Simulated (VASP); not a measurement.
MnCo under changes of volume

One of the cells (11.093 Å³/atom); the others are scaled copies at fixed shape and fractional positions:

```
Co Mn
1.0
     2.80990    0.00000    0.00000
     0.00000    2.80990    0.00000
     0.00000    0.00000    2.80990
Co Mn
1 1
Direct
  0.50000 0.50000 0.50000
  0.00000 0.00000 0.00000
```

The cell comes from a database or a generator and needn't be the stable form of this composition.

```yaml
Program: VASP 6.6.1
Functional: PBEsol
Potentials_or_basis: VASP PAW PBE potentials, release 64 (Co, Mn_pv)
Cutoff: 520 eV
k_mesh: 8 × 8 × 8
Occupations: fermi-dirac, width 0.05 eV
Spin: collinear spin, ferromagnetic start
Starting_moments: "[2.0, 4.0] μB"
```

```csv
volume (Å³/atom),energy over the lowest point (meV/atom),pressure (GPa),moment (μB per cell)
10.649,?,?,?
10.871,2.97,4.5,3.95
11.093,0.00,0.0,3.98
11.315,2.83,-4.0,4.01
11.536,11.05,-7.8,4.03
```

Task: What does the run at 10.649 Å³/atom give?

Result: Energy over the lowest point 12.93 meV/atom; pressure 9.9 GPa; moment 3.94 μB per cell.

Worked out: A Birch-Murnaghan fit of order 2 (a polynomial in V^(-2/3)) to the other rows has its minimum at 11.09 Å³/atom with B0 = V·E''(V) = 213 GPa. It gives 12.51 meV/atom at 10.649 Å³/atom, against the run's 12.93, and -dE/dV = 9.4 GPa, against 9.9. A straight line through the other rows of the moment, of slope 0.122 μB per Å³/atom, extrapolates to 3.92 μB, against the run's 3.94.

Energies are extrapolated to zero smearing.

Caveats: the PAW data sets were made with another functional, which shifts forces and pressure a little.

Timing: 5 timed runs behind this (PBEsol equation of state; inputs of 2 atoms) needed 11 to 13 s of wall time each (median 12 s), on one MPI rank of Intel Xeon 6975P-C (Granite Rapids). Launch command: `mpirun -np 1 vasp_std > vasp.out`. The hosts were shared, so the times are rough.
